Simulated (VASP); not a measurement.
# CoPd3 (Pm-3m) in VASP: further runs, part 2 of 3

VASP 6.6.1.

## 4. Single point, PBEsol, collinear spin, ferromagnetic start (14.84 Å³/atom)

This run uses another cell than the first one, of 14.84 Å³/atom.

Contents of INCAR:

```
  PREC = Accurate
  ENCUT = 520
  EDIFF = 1E-6
  ISMEAR = -1
  SIGMA = 0.05
  LREAL = F
  LASPH = T
  NELM = 150
  ALGO = Normal
  ISIF = 2
  LWAVE = F
  LCHARG = T
  ISPIN = 2
  MAGMOM = 0 0 0 2
  LORBIT = 11
  LMAXMIX = 4
  GGA = PS
  LELF = T
  LVHAR = T
  NBANDS = 32
```

Contents of KPOINTS:

```
regular mesh
0
Gamma
  7 7 7
```

Contents of POSCAR:

```
CoPd3
1.0
    3.9010434875      0.0000000000      0.0000000000
    0.0000000000      3.9010434875      0.0000000000
    0.0000000000      0.0000000000      3.9010434875
Pd Co
3 1
Direct
    0.5000000000      0.5000000000      0.0000000000
    0.5000000000      0.0000000000      0.5000000000
    0.0000000000      0.5000000000      0.5000000000
    0.0000000000      0.0000000000      0.0000000000
```

Potentials or basis: VASP PAW PBE potentials, release 64 (Pd, Co).

Started as:

```bash
> cat potpaw_PBE.64/Pd/POTCAR potpaw_PBE.64/Co/POTCAR > POTCAR
> mpirun -np 1 vasp_std > vasp.out
```

OUTCAR:

```text
PREC = Accurate
   ENCUT = 520
   EDIFF = 1E-6
   ISMEAR = -1
   LREAL = F
   LASPH = T
   NELM = 150
   ISIF = 2
   ISPIN = 2
   LORBIT = 11
   GGA = PS

 ion  position               nearest neighbor table
   1  0.500  0.500  0.000-   2 2.76   3 2.76   4 2.76   2 2.76   3 2.76   2 2.76   4 2.76   2 2.76
                             3 2.76   4 2.76   3 2.76   4 2.76
   2  0.500  0.000  0.500-   1 2.76   3 2.76   4 2.76   1 2.76   4 2.76   1 2.76   3 2.76   1 2.76
                             3 2.76   4 2.76   4 2.76   3 2.76
   3  0.000  0.500  0.500-   1 2.76   2 2.76   4 2.76   1 2.76   4 2.76   2 2.76   4 2.76   4 2.76
                             1 2.76   2 2.76   1 2.76   2 2.76
   4  0.000  0.000  0.000-   1 2.76   2 2.76   3 2.76   2 2.76   3 2.76   1 2.76   3 2.76   3 2.76
                             1 2.76   2 2.76   2 2.76   1 2.76

  LATTYP: Found a simple cubic cell.
 ALAT       =     3.9010434875

  Lattice vectors:

 A1 = (   3.9010434875,   0.0000000000,   0.0000000000)
 A2 = (   0.0000000000,   3.9010434875,   0.0000000000)
 A3 = (   0.0000000000,   0.0000000000,   3.9010434875)

Analysis of symmetry for initial positions (statically):
=====================================================================
 Subroutine PRICEL returns:
 Original cell was already a primitive cell.

 Routine SETGRP: Setting up the symmetry group for a
 simple cubic supercell.

 Subroutine GETGRP returns: Found 48 space group operations
 (whereof 48 operations were pure point group operations)
 out of a pool of 48 trial point group operations.

The static configuration has the point symmetry O_h .

Analysis of symmetry for dynamics (positions and initial velocities):
=====================================================================
 Subroutine PRICEL returns:
 Original cell was already a primitive cell.

 Routine SETGRP: Setting up the symmetry group for a
 simple cubic supercell.

 Subroutine GETGRP returns: Found 48 space group operations
 (whereof 48 operations were pure point group operations)
 out of a pool of 48 trial point group operations.

The dynamic configuration has the point symmetry O_h .

Analysis of structural, dynamic, and magnetic symmetry:
=====================================================================
 Subroutine PRICEL returns:
 Original cell was already a primitive cell.

 Routine SETGRP: Setting up the symmetry group for a
 simple cubic supercell.

 Subroutine GETGRP returns: Found 48 space group operations
 (whereof 48 operations were pure point group operations)
 out of a pool of 48 trial point group operations.

The overall configuration has the point symmetry O_h .

 Subroutine INISYM returns: Found 48 space group operations
 (whereof 48 operations are pure point group operations),
 and found     1 'primitive' translations

----------------------------------------------------------------------------------------

                                     Primitive cell

  volume of cell :      59.3666

  direct lattice vectors                    reciprocal lattice vectors
     3.901043487  0.000000000  0.000000000     0.256341669  0.000000000  0.000000000
     0.000000000  3.901043487  0.000000000     0.000000000  0.256341669  0.000000000
     0.000000000  0.000000000  3.901043487     0.000000000  0.000000000  0.256341669

  length of vectors
     3.901043487  3.901043487  3.901043487     0.256341669  0.256341669  0.256341669
[... 81 lines left out ...]
   LREAL  =      F    real-space projection
   EDIFFG = 0.1E-04   stopping-criterion for IOM
   NSW    =      0    number of steps for IOM
   IBRION =     -1    ionic relax: 0-MD 1-quasi-New 2-CG
   NFREE  =      0    steps in history (QN), initial steepest desc. (CG)
   ISIF   =      2    stress and relaxation
   ISYM   =      2    0-nonsym 1-usesym 2-fastsym
   POTIM  = 0.5000    time-step for ionic-motion
   TEBEG  =    0.0;   TEEND  =   0.0 temperature during run
   PSTRESS=    0.0 pullay stress
   NELECT =      39.0000    total number of electrons
   NUPDOWN=      -1.0000    fix difference up-down
   EMIN   =  10.00;   EMAX   =-10.00  energy-range for DOS
   EFERMI =   0.00;   METHOD = LEGACY
   ISMEAR =    -1;   SIGMA  =   0.05  broadening in eV -4-tet -1-fermi 0-gaus
   EFERMI_NEDOS =   21; number of points for ismear=-14 and -15
   IALGO  =     38    algorithm
   IMIX   =      4    mixing-type and parameters
     AMIX     =   0.40;   BMIX     =  1.00
     AMIX_MAG =   1.60;   BMIX_MAG =  1.00
  volume/ion in A,a.u.               =      14.84       100.16
  Fermi-wavevector in a.u.,A,eV,Ry     =   1.423144  2.689353 27.556416  2.025339
  Thomas-Fermi vector in A             =   2.543773
   LORBIT       =     11    0 simple, 1 ext, 2 COOP (PROOUT), +10 PAW based schemes
   GGA     = PS    functional components
   LHFCALC =     F    Hartree Fock is set to
   AEXX    =    0.0000 exact exchange contribution
   IVDW    =     0    specifies the selected vdW correction
   LEPSILON=     F    determine dielectric tensor
   LRPA    =     F    only Hartree local field effects (RPA)
 spin polarized calculation
  energy-cutoff  :      520.00
  volume of cell :       59.37
 maximum number of plane-waves:      1608
 NGX is ok and might be reduce to    30
   NGX = 15   NGY = 15   NGZ = 15

 number of electron      39.0000028 magnetization       3.0374333

 Free energy of the ion-electron system (eV)
  ---------------------------------------------------
  ext. energy  EPLUGINS =         0.00000000
  ---------------------------------------------------
  free energy    TOTEN  =       -25.21803308 eV

  energy without entropy =      -25.16461758  energy(sigma->0) =      -25.19132533

 E-fermi :   8.8616     XC(G=0): -12.9707

 val. band max:        8.8395426606   @ k =   0.4286   0.4286   0.1429
 cond. band min:       8.8681917167   @ k =   0.4286   0.4286   0.4286
 fundamental gap:      0.0286490561
 Fermi energy:         8.8615754352

 spin component 1

 k-point     1 :       0.0000    0.0000    0.0000
  band No.  band energies     occupation
      1       1.4662      1.00000
      2       3.2834      1.00000
      3       3.8462      1.00000
      4       3.8462      1.00000
      5       3.9163      1.00000
      6       3.9163      1.00000
[... 669 lines left out ...]
     30      25.7456      0.00000
     31      25.7456      0.00000
 Fermi energy:         8.8615754352

 spin component 2

 k-point     1 :       0.0000    0.0000    0.0000
  band No.  band energies     occupation
      1       1.5186      1.00000
      2       3.4340      1.00000
      3       4.2151      1.00000
      4       4.2151      1.00000
      5       4.2717      1.00000
      6       4.2717      1.00000
[... 669 lines left out ...]
     30      25.7328      0.00000
     31      25.7328      0.00000
 [bands above 31 left out]

------------------------ aborting loop because EDIFF is reached ----------------------------------------

  FORCE on cell =-STRESS in cart. coord.  units (eV):
  Direction    XX          YY          ZZ          XY          YZ          ZX
  --------------------------------------------------------------------------------------
  -------------------------------------------------------------------------------------
  Total       -5.0194618     -5.0194618     -5.0194618      0.0000000     -0.0000000      0.0000000
  in kB     -135.4644574   -135.4644574   -135.4644574      0.0000000     -0.0000000      0.0000000
  external PRESSURE =    -135.4644574 kB  Pullay stress =       0.0000000 kB

 VOLUME and BASIS-vectors are now :
 -----------------------------------------------------------------------------
  energy-cutoff  :      520.00
  volume of cell :       59.37
      direct lattice vectors                 reciprocal lattice vectors
     3.901043487  0.000000000  0.000000000     0.256341669  0.000000000  0.000000000
     0.000000000  3.901043487  0.000000000     0.000000000  0.256341669  0.000000000
     0.000000000  0.000000000  3.901043487     0.000000000  0.000000000  0.256341669

 POSITION                                       TOTAL-FORCE (eV/Angst)
 -----------------------------------------------------------------------------------
      1.95052      1.95052      0.00000         0.000000      0.000000      0.000000
      1.95052      0.00000      1.95052         0.000000      0.000000      0.000000
      0.00000      1.95052      1.95052         0.000000      0.000000      0.000000
      0.00000      0.00000      0.00000         0.000000      0.000000      0.000000
 -----------------------------------------------------------------------------------
    total drift:                                0.000000      0.000000     -0.000000

  FREE ENERGIE OF THE ION-ELECTRON SYSTEM (eV)
  ---------------------------------------------------
  free  energy   TOTEN  =       -25.2180330847 eV

  energy  without entropy=      -25.1646175848  energy(sigma->0) =      -25.19132533

 total charge

# of ion       s       p       d       tot
------------------------------------------
    1        0.479   0.470   8.445   9.394
    2        0.479   0.470   8.445   9.394
    3        0.479   0.470   8.445   9.394
    4        0.388   0.333   7.108   7.830
--------------------------------------------------
tot          1.825   1.745  32.443  36.012

 magnetization (x)

# of ion       s       p       d       tot
------------------------------------------
    1       -0.010  -0.028   0.365   0.326
    2       -0.010  -0.028   0.365   0.326
    3       -0.010  -0.028   0.365   0.326
    4        0.004   0.004   2.066   2.074
--------------------------------------------------
tot         -0.028  -0.080   3.160   3.052
```

OSZICAR:

```text
N       E                     dE             d eps       ncg     rms          rms(c)
DAV:   1     0.266688586250E+03    0.26669E+03   -0.17642E+04  2560   0.127E+03
DAV:   2    -0.175814173436E+02   -0.28427E+03   -0.26453E+03  2680   0.301E+02
DAV:   3    -0.288022336291E+02   -0.11221E+02   -0.10891E+02  2920   0.685E+01
DAV:   4    -0.289872769101E+02   -0.18504E+00   -0.18488E+00  3160   0.800E+00
[... 10 lines left out ...]
DAV:  15    -0.252179395105E+02    0.14573E-02   -0.33590E-03  3232   0.871E-01    0.128E-01
DAV:  16    -0.252180328732E+02   -0.93363E-04   -0.29036E-04  2992   0.142E-01    0.439E-02
DAV:  17    -0.252180307221E+02    0.21511E-05   -0.21930E-05  3592   0.579E-02    0.274E-02
DAV:  18    -0.252180325920E+02   -0.18700E-05   -0.24389E-06  2112   0.134E-02    0.156E-02
DAV:  19    -0.252180330847E+02   -0.49264E-06   -0.10914E-06  1464   0.909E-03
   1 F= -.25218033E+02 E0= -.25191325E+02  d E =-.534155E-01  mag=     3.0367
```

It took 79 s on 1 thread of Intel Xeon Platinum 8488C (Sapphire Rapids), shared host; peak memory 0.22 GiB.

Results:

- Free energy: -25.2180 eV
- Pressure: -13.5 GPa
- Band gap on the k mesh: zero (filled and empty bands overlap)
- Net moment: 3.04 μB per cell
- Site moments: Pd +0.33; Co +2.07 μB
- Valence electrons inside the program's atomic spheres: Pd 9.39; Co 7.83

Levels at points of the mesh, in eV from the Fermi level:
Spin up:
```tsv
k point	band 17	band 18	band 19	band 20	band 21	band 22	band 23	band 24	band 25	band 26
(0.00, 0.00, 0.00)	-0.73	-0.30	0.02	0.02	0.02	2.73	2.73	2.73	9.18	9.51
```
Spin down:
| k point | band 16 | band 17 | band 18 | band 19 | band 20 | band 21 |
| --- | --- | --- | --- | --- | --- | --- |
| (0.00, 0.00, 0.00) | 0.33 | 0.39 | 0.39 | 0.70 | 0.70 | 0.70 |

Caveat: the cell stands under tension; the PAW data sets were made with another functional, which shifts forces and pressure a little.

(Part 2 of 3 ends here.)

The gap in the log of VASP goes by the Fermi energy; the results here count the filled bands.